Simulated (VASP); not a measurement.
# Yb3PbO (Pm-3m) in VASP: single point with PBE

Aim: the single point of Yb3PbO with PBE.

Program: VASP 6.6.1. These are calculated values, not measurements. Logs are shortened: lines on timing, memory, paths and dates and some standing lists are left out, and cuts for length are marked.

## 1. The cell of the first run

Symmetry: Pm-3m, No. 221, cubic system. The conventional cell has a = 4.841 Å, b = 4.841 Å, c = 4.841 Å, α = 90.00°, β = 90.00°, γ = 90.00°. Within 4.5 Å of Pb (site symmetry m-3m) lie 12 Yb at 3.42 Å and 8 O at 4.19 Å. Within 3.2 Å of O (site symmetry m-3m) lie 6 Yb at 2.42 Å. Within 3.2 Å of Yb (site symmetry 4/mmm) lie 2 O at 2.42 Å.

## 2. Single point, PBE

POSCAR

```
Yb3PbO
1.0
    4.8411350000      0.0000000000      0.0000000000
    0.0000000000      4.8411350000      0.0000000000
    0.0000000000      0.0000000000      4.8411350000
Pb O Yb
1 1 3
Direct
    0.0000000000      0.0000000000      0.0000000000
    0.5000000000      0.5000000000      0.5000000000
    0.0000000000      0.5000000000      0.5000000000
    0.5000000000      0.0000000000      0.5000000000
    0.5000000000      0.5000000000      0.0000000000
```

INCAR.step1

```
PREC = Accurate
ENCUT = 520
EDIFF = 1E-6
ISMEAR = -1
SIGMA = 0.1
LREAL = False
LASPH = True
NELM = 100
ALGO = Normal
ISIF = 2
LWAVE = False
LCHARG = True
LMAXMIX = 6
GGA = PE
NBANDS = 54
```

KPOINTS.step1

```
Automatic mesh
0
Gamma
  5 5 5
```

INCAR.step2

```
PREC = Accurate
ENCUT = 520
EDIFF = 1E-6
ISMEAR = -5
SIGMA = 0.1
LREAL = False
LASPH = True
NELM = 100
ALGO = Normal
ISIF = 2
LWAVE = False
LCHARG = False
LMAXMIX = 6
GGA = PE
LORBIT = 11
NBANDS = 54
NEDOS = 2001
ICHARG = 11
```

KPOINTS.step2

```
Automatic mesh
0
Gamma
  8 8 8
```

Potentials or basis: VASP PAW PBE potentials, release 64 (Pb_d, O, Yb).

Launch:

```bash
> cat potpaw_PBE.64/Pb_d/POTCAR potpaw_PBE.64/O/POTCAR potpaw_PBE.64/Yb/POTCAR > POTCAR
> cp INCAR.step1 INCAR
> cp KPOINTS.step1 KPOINTS
> mpirun -np 1 vasp_std > vasp.out
> cp INCAR.step2 INCAR
> cp KPOINTS.step2 KPOINTS
> mpirun -np 1 vasp_std > vasp.out
```

OUTCAR:

```text
PREC = Accurate
   ENCUT = 520
   EDIFF = 1E-6
   ISMEAR = -5
   LREAL = False
   LASPH = True
   NELM = 100
   ISIF = 2
   GGA = PE
   LORBIT = 11
   ICHARG = 11

 ion  position               nearest neighbor table
   1  0.000  0.000  0.000-   3 3.42   4 3.42   5 3.42   3 3.42   4 3.42   3 3.42   5 3.42   3 3.42
                             4 3.42   5 3.42   4 3.42   5 3.42
   2  0.500  0.500  0.500-   3 2.42   4 2.42   5 2.42   5 2.42   4 2.42   3 2.42
   3  0.000  0.500  0.500-   2 2.42   2 2.42   4 3.42   5 3.42   1 3.42   5 3.42   1 3.42   4 3.42
                             1 3.42   1 3.42   4 3.42   5 3.42   5 3.42   4 3.42
   4  0.500  0.000  0.500-   2 2.42   2 2.42   3 3.42   5 3.42   1 3.42   5 3.42   1 3.42   3 3.42
                             5 3.42   5 3.42   1 3.42   3 3.42   1 3.42   3 3.42
   5  0.500  0.500  0.000-   2 2.42   2 2.42   3 3.42   4 3.42   1 3.42   3 3.42   4 3.42   1 3.42
                             4 3.42   4 3.42   1 3.42   3 3.42   3 3.42   1 3.42

  LATTYP: Found a simple cubic cell.
 ALAT       =     4.8411350000

  Lattice vectors:

 A1 = (   4.8411350000,   0.0000000000,   0.0000000000)
 A2 = (   0.0000000000,   4.8411350000,   0.0000000000)
 A3 = (   0.0000000000,   0.0000000000,   4.8411350000)

Analysis of symmetry for initial positions (statically):
=====================================================================
 Subroutine PRICEL returns:
 Original cell was already a primitive cell.

 Routine SETGRP: Setting up the symmetry group for a
 simple cubic supercell.

 Subroutine GETGRP returns: Found 48 space group operations
 (whereof 48 operations were pure point group operations)
 out of a pool of 48 trial point group operations.

The static configuration has the point symmetry O_h .

Analysis of symmetry for dynamics (positions and initial velocities):
=====================================================================
 Subroutine PRICEL returns:
 Original cell was already a primitive cell.

 Routine SETGRP: Setting up the symmetry group for a
 simple cubic supercell.

 Subroutine GETGRP returns: Found 48 space group operations
 (whereof 48 operations were pure point group operations)
 out of a pool of 48 trial point group operations.

The dynamic configuration has the point symmetry O_h .

 Subroutine INISYM returns: Found 48 space group operations
 (whereof 48 operations are pure point group operations),
 and found     1 'primitive' translations

----------------------------------------------------------------------------------------

                                     Primitive cell

  volume of cell :     113.4597

  direct lattice vectors                    reciprocal lattice vectors
     4.841135000  0.000000000  0.000000000     0.206563130  0.000000000  0.000000000
     0.000000000  4.841135000  0.000000000     0.000000000  0.206563130  0.000000000
     0.000000000  0.000000000  4.841135000     0.000000000  0.000000000  0.206563130

  length of vectors
     4.841135000  4.841135000  4.841135000     0.206563130  0.206563130  0.206563130

  position of ions in fractional coordinates (direct lattice)
     0.000000000  0.000000000  0.000000000
     0.500000000  0.500000000  0.500000000
     0.000000000  0.500000000  0.500000000
     0.500000000  0.000000000  0.500000000
     0.500000000  0.500000000  0.000000000

  ion indices of the primitive-cell ions
   primitive index   ion index
                 1           1
                 2           2
                 3           3
                 4           4
                 5           5

----------------------------------------------------------------------------------------

 KPOINTS: Automatic mesh

Automatic generation of k-mesh.
 Grid dimensions read from file:
 generate k-points for:    8    8    8

 Generating k-lattice:

  Cartesian coordinates                     Fractional coordinates (reciprocal lattice)
     0.025820391  0.000000000  0.000000000     0.125000000  0.000000000  0.000000000
     0.000000000  0.025820391  0.000000000     0.000000000  0.125000000  0.000000000
     0.000000000  0.000000000  0.025820391     0.000000000  0.000000000  0.125000000

  Length of vectors
     0.025820391  0.025820391  0.025820391

  Shift w.r.t. Gamma in fractional coordinates (k-lattice)
     0.000000000  0.000000000  0.000000000

 TETIRR: Found    250 inequivalent tetrahedra from     3072

 Subroutine IBZKPT returns following result:
 ===========================================

 Found     35 irreducible k-points:

 Following reciprocal coordinates:
            Coordinates               Weight
  0.000000  0.000000  0.000000      1.000000
  0.125000  0.000000  0.000000      6.000000
  0.250000  0.000000  0.000000      6.000000
  0.375000  0.000000  0.000000      6.000000
  0.500000  0.000000  0.000000      3.000000
  0.125000  0.125000  0.000000     12.000000
[... 16 lines left out ...]
  0.375000  0.375000  0.125000     24.000000
  0.500000  0.375000  0.125000     24.000000
 [... further k-points ...]
   k-points           NKPTS =     35   k-points in BZ     NKDIM =     35   number of bands    NBANDS=     54
   number of dos      NEDOS =   2001   number of ions     NIONS =      5
   total plane-waves  NPLWV =  46656
   dimension x,y,z NGX =    36 NGY =   36 NGZ =   36
   dimension x,y,z NGXF=    72 NGYF=   72 NGZF=   72
   ions per type =               1   1   3
   NGX,Y,Z   is equivalent  to a cutoff of  12.36, 12.36, 12.36 a.u.
   NGXF,Y,Z  is equivalent  to a cutoff of  24.73, 24.73, 24.73 a.u.
 SYSTEM =  unknown system
   PREC   = accura    normal or accurate (medium, high low for compatibility)
   ISTART =      0    job   : 0-new  1-cont  2-samecut
   ICHARG =     11    charge: 1-file 2-atom 10-const
   ISPIN  =      1    spin polarized calculation?
   LNONCOLLINEAR =      F non collinear calculations
   LSORBIT =      F    spin-orbit coupling
   LASPH  =      T    aspherical Exc in radial PAW
   ENCUT  =  520.0 eV  38.22 Ry    6.18 a.u.   9.00  9.00  9.00*2*pi/ulx,y,z
   NELM   =    100;   NELMIN=  2; NELMDL=  0     # of ELM steps
   EDIFF  = 0.1E-05   stopping-criterion for ELM
   LREAL  =      F    real-space projection
   EDIFFG = 0.1E-04   stopping-criterion for IOM
   NSW    =      0    number of steps for IOM
   IBRION =     -1    ionic relax: 0-MD 1-quasi-New 2-CG
   NFREE  =      0    steps in history (QN), initial steepest desc. (CG)
   ISIF   =      2    stress and relaxation
   ISYM   =      2    0-nonsym 1-usesym 2-fastsym
   POTIM  = 0.5000    time-step for ionic-motion
   TEBEG  =    0.0;   TEEND  =   0.0 temperature during run
   PSTRESS=    0.0 pullay stress
   NELECT =      92.0000    total number of electrons
   NUPDOWN=      -1.0000    fix difference up-down
   EMIN   =  10.00;   EMAX   =-10.00  energy-range for DOS
   EFERMI =   0.00;   METHOD = LEGACY
   ISMEAR =    -5;   SIGMA  =   0.10  broadening in eV -4-tet -1-fermi 0-gaus
   EFERMI_NEDOS =   21; number of points for ismear=-14 and -15
   IALGO  =     38    algorithm
   IMIX   =      4    mixing-type and parameters
     AMIX     =   0.40;   BMIX     =  1.00
     AMIX_MAG =   1.60;   BMIX_MAG =  1.00
  volume/ion in A,a.u.               =      22.69       153.13
  Fermi-wavevector in a.u.,A,eV,Ry     =   1.526594  2.884845 31.708235  2.330490
  Thomas-Fermi vector in A             =   2.634606
   LORBIT       =     11    0 simple, 1 ext, 2 COOP (PROOUT), +10 PAW based schemes
   GGA     = PE    functional components
   LHFCALC =     F    Hartree Fock is set to
   AEXX    =    0.0000 exact exchange contribution
   IVDW    =     0    specifies the selected vdW correction
   LEPSILON=     F    determine dielectric tensor
   LRPA    =     F    only Hartree local field effects (RPA)
 non-spin polarized calculation
 Fermi weights with tetrahedron method with Bloechl corrections
  energy-cutoff  :      520.00
  volume of cell :      113.46
 maximum number of plane-waves:      3112

 number of electron      92.0000057 magnetization

 Free energy of the ion-electron system (eV)
  ---------------------------------------------------
  ext. energy  EPLUGINS =         0.00000000
  ---------------------------------------------------
  free energy    TOTEN  =       -26.52228108 eV

  energy without entropy =      -26.52228108  energy(sigma->0) =      -26.52228108

 E-fermi :   4.3570     XC(G=0): -10.8476

 val. band max:        4.3789642501   @ k =   0.1250   0.0000   0.0000
 cond. band min:       4.3029523664   @ k =   0.1250   0.1250   0.0000
 fundamental gap:     -0.0760118837
 Fermi energy:         4.3570188184

 k-point     1 :       0.0000    0.0000    0.0000
  band No.  band energies     occupation
      1     -47.2782      2.00000
      2     -47.2266      2.00000
      3     -47.2266      2.00000
      4     -19.9390      2.00000
      5     -19.9390      2.00000
      6     -19.9390      2.00000
[... 46 lines left out ...]
     53       8.6149      0.00000
     54       8.6213      0.00000

 k-point     2 :       0.1250    0.0000    0.0000
  band No.  band energies     occupation
      1     -47.2765      2.00000
      2     -47.2283      2.00000
      3     -47.2266      2.00000
      4     -19.9339      2.00000
      5     -19.9282      2.00000
      6     -19.9282      2.00000
[... 46 lines left out ...]
     53       8.5105      0.00000
     54       8.7788      0.00000
[... 1195 lines left out ...]
     53       7.9416      0.00000
     54       8.2920      0.00000

 k-point    24 :       0.5000    0.3750    0.1250
  band No.  band energies     occupation
      1     -47.2497      2.00000
      2     -47.2435      2.00000
      3     -47.2375      2.00000
      4     -20.2670      2.00000
      5     -19.8558      2.00000
      6     -19.7377      2.00000
[... 46 lines left out ...]
     53       7.8820      0.00000
     54       8.1561      0.00000

 [... further k-points ...]

------------------------ aborting loop because EDIFF is reached ----------------------------------------

  FORCE on cell =-STRESS in cart. coord.  units (eV):
  Direction    XX          YY          ZZ          XY          YZ          ZX
  --------------------------------------------------------------------------------------
  -------------------------------------------------------------------------------------
  Total      -50.9017701    -50.9017701    -50.9017701     -0.0000000     -0.0000000      0.0000000
  in kB     -718.7897693   -718.7897693   -718.7897693     -0.0000000     -0.0000000      0.0000000
  external PRESSURE =    -718.7897693 kB  Pullay stress =       0.0000000 kB

 VOLUME and BASIS-vectors are now :
 -----------------------------------------------------------------------------
  energy-cutoff  :      520.00
  volume of cell :      113.46
      direct lattice vectors                 reciprocal lattice vectors
     4.841135000  0.000000000  0.000000000     0.206563130  0.000000000  0.000000000
     0.000000000  4.841135000  0.000000000     0.000000000  0.206563130  0.000000000
     0.000000000  0.000000000  4.841135000     0.000000000  0.000000000  0.206563130

 POSITION                                       TOTAL-FORCE (eV/Angst)
 -----------------------------------------------------------------------------------
      0.00000      0.00000      0.00000         0.000000      0.000000      0.000000
      2.42057      2.42057      2.42057         0.000000      0.000000      0.000000
      0.00000      2.42057      2.42057         0.000000      0.000000      0.000000
      2.42057      0.00000      2.42057         0.000000      0.000000      0.000000
      2.42057      2.42057      0.00000         0.000000      0.000000      0.000000
 -----------------------------------------------------------------------------------
    total drift:                                0.000000      0.000000      0.000000

  FREE ENERGIE OF THE ION-ELECTRON SYSTEM (eV)
  ---------------------------------------------------
  free  energy   TOTEN  =       -26.5222810796 eV

  energy  without entropy=      -26.5222810796  energy(sigma->0) =      -26.52228108

 total charge

# of ion       s       p       d       f       tot
--------------------------------------------------
    1        1.222   1.139   9.771   0.000  12.132
    2        1.554   3.433   0.000   0.000   4.987
    3        2.141   6.038   0.378  13.678  22.235
    4        2.141   6.038   0.378  13.678  22.235
    5        2.141   6.038   0.378  13.678  22.235
--------------------------------------------------
tot          9.198  22.686  10.906  41.035  83.825
```

Wall time 14 min (1 thread of AMD EPYC 7R43 (Zen 3), shared host); peak memory 0.3 GiB.

What came out:

| Property | Result |
| --- | --- |
| Valence electrons inside the program's atomic spheres | Pb 12.13; O 4.99; Yb 22.23 |

Caveat: spin-orbit coupling is left out, which moves the levels of the heavy elements. Spin polarisation is off, so any magnetic state and its effect on volume and gap are missing.
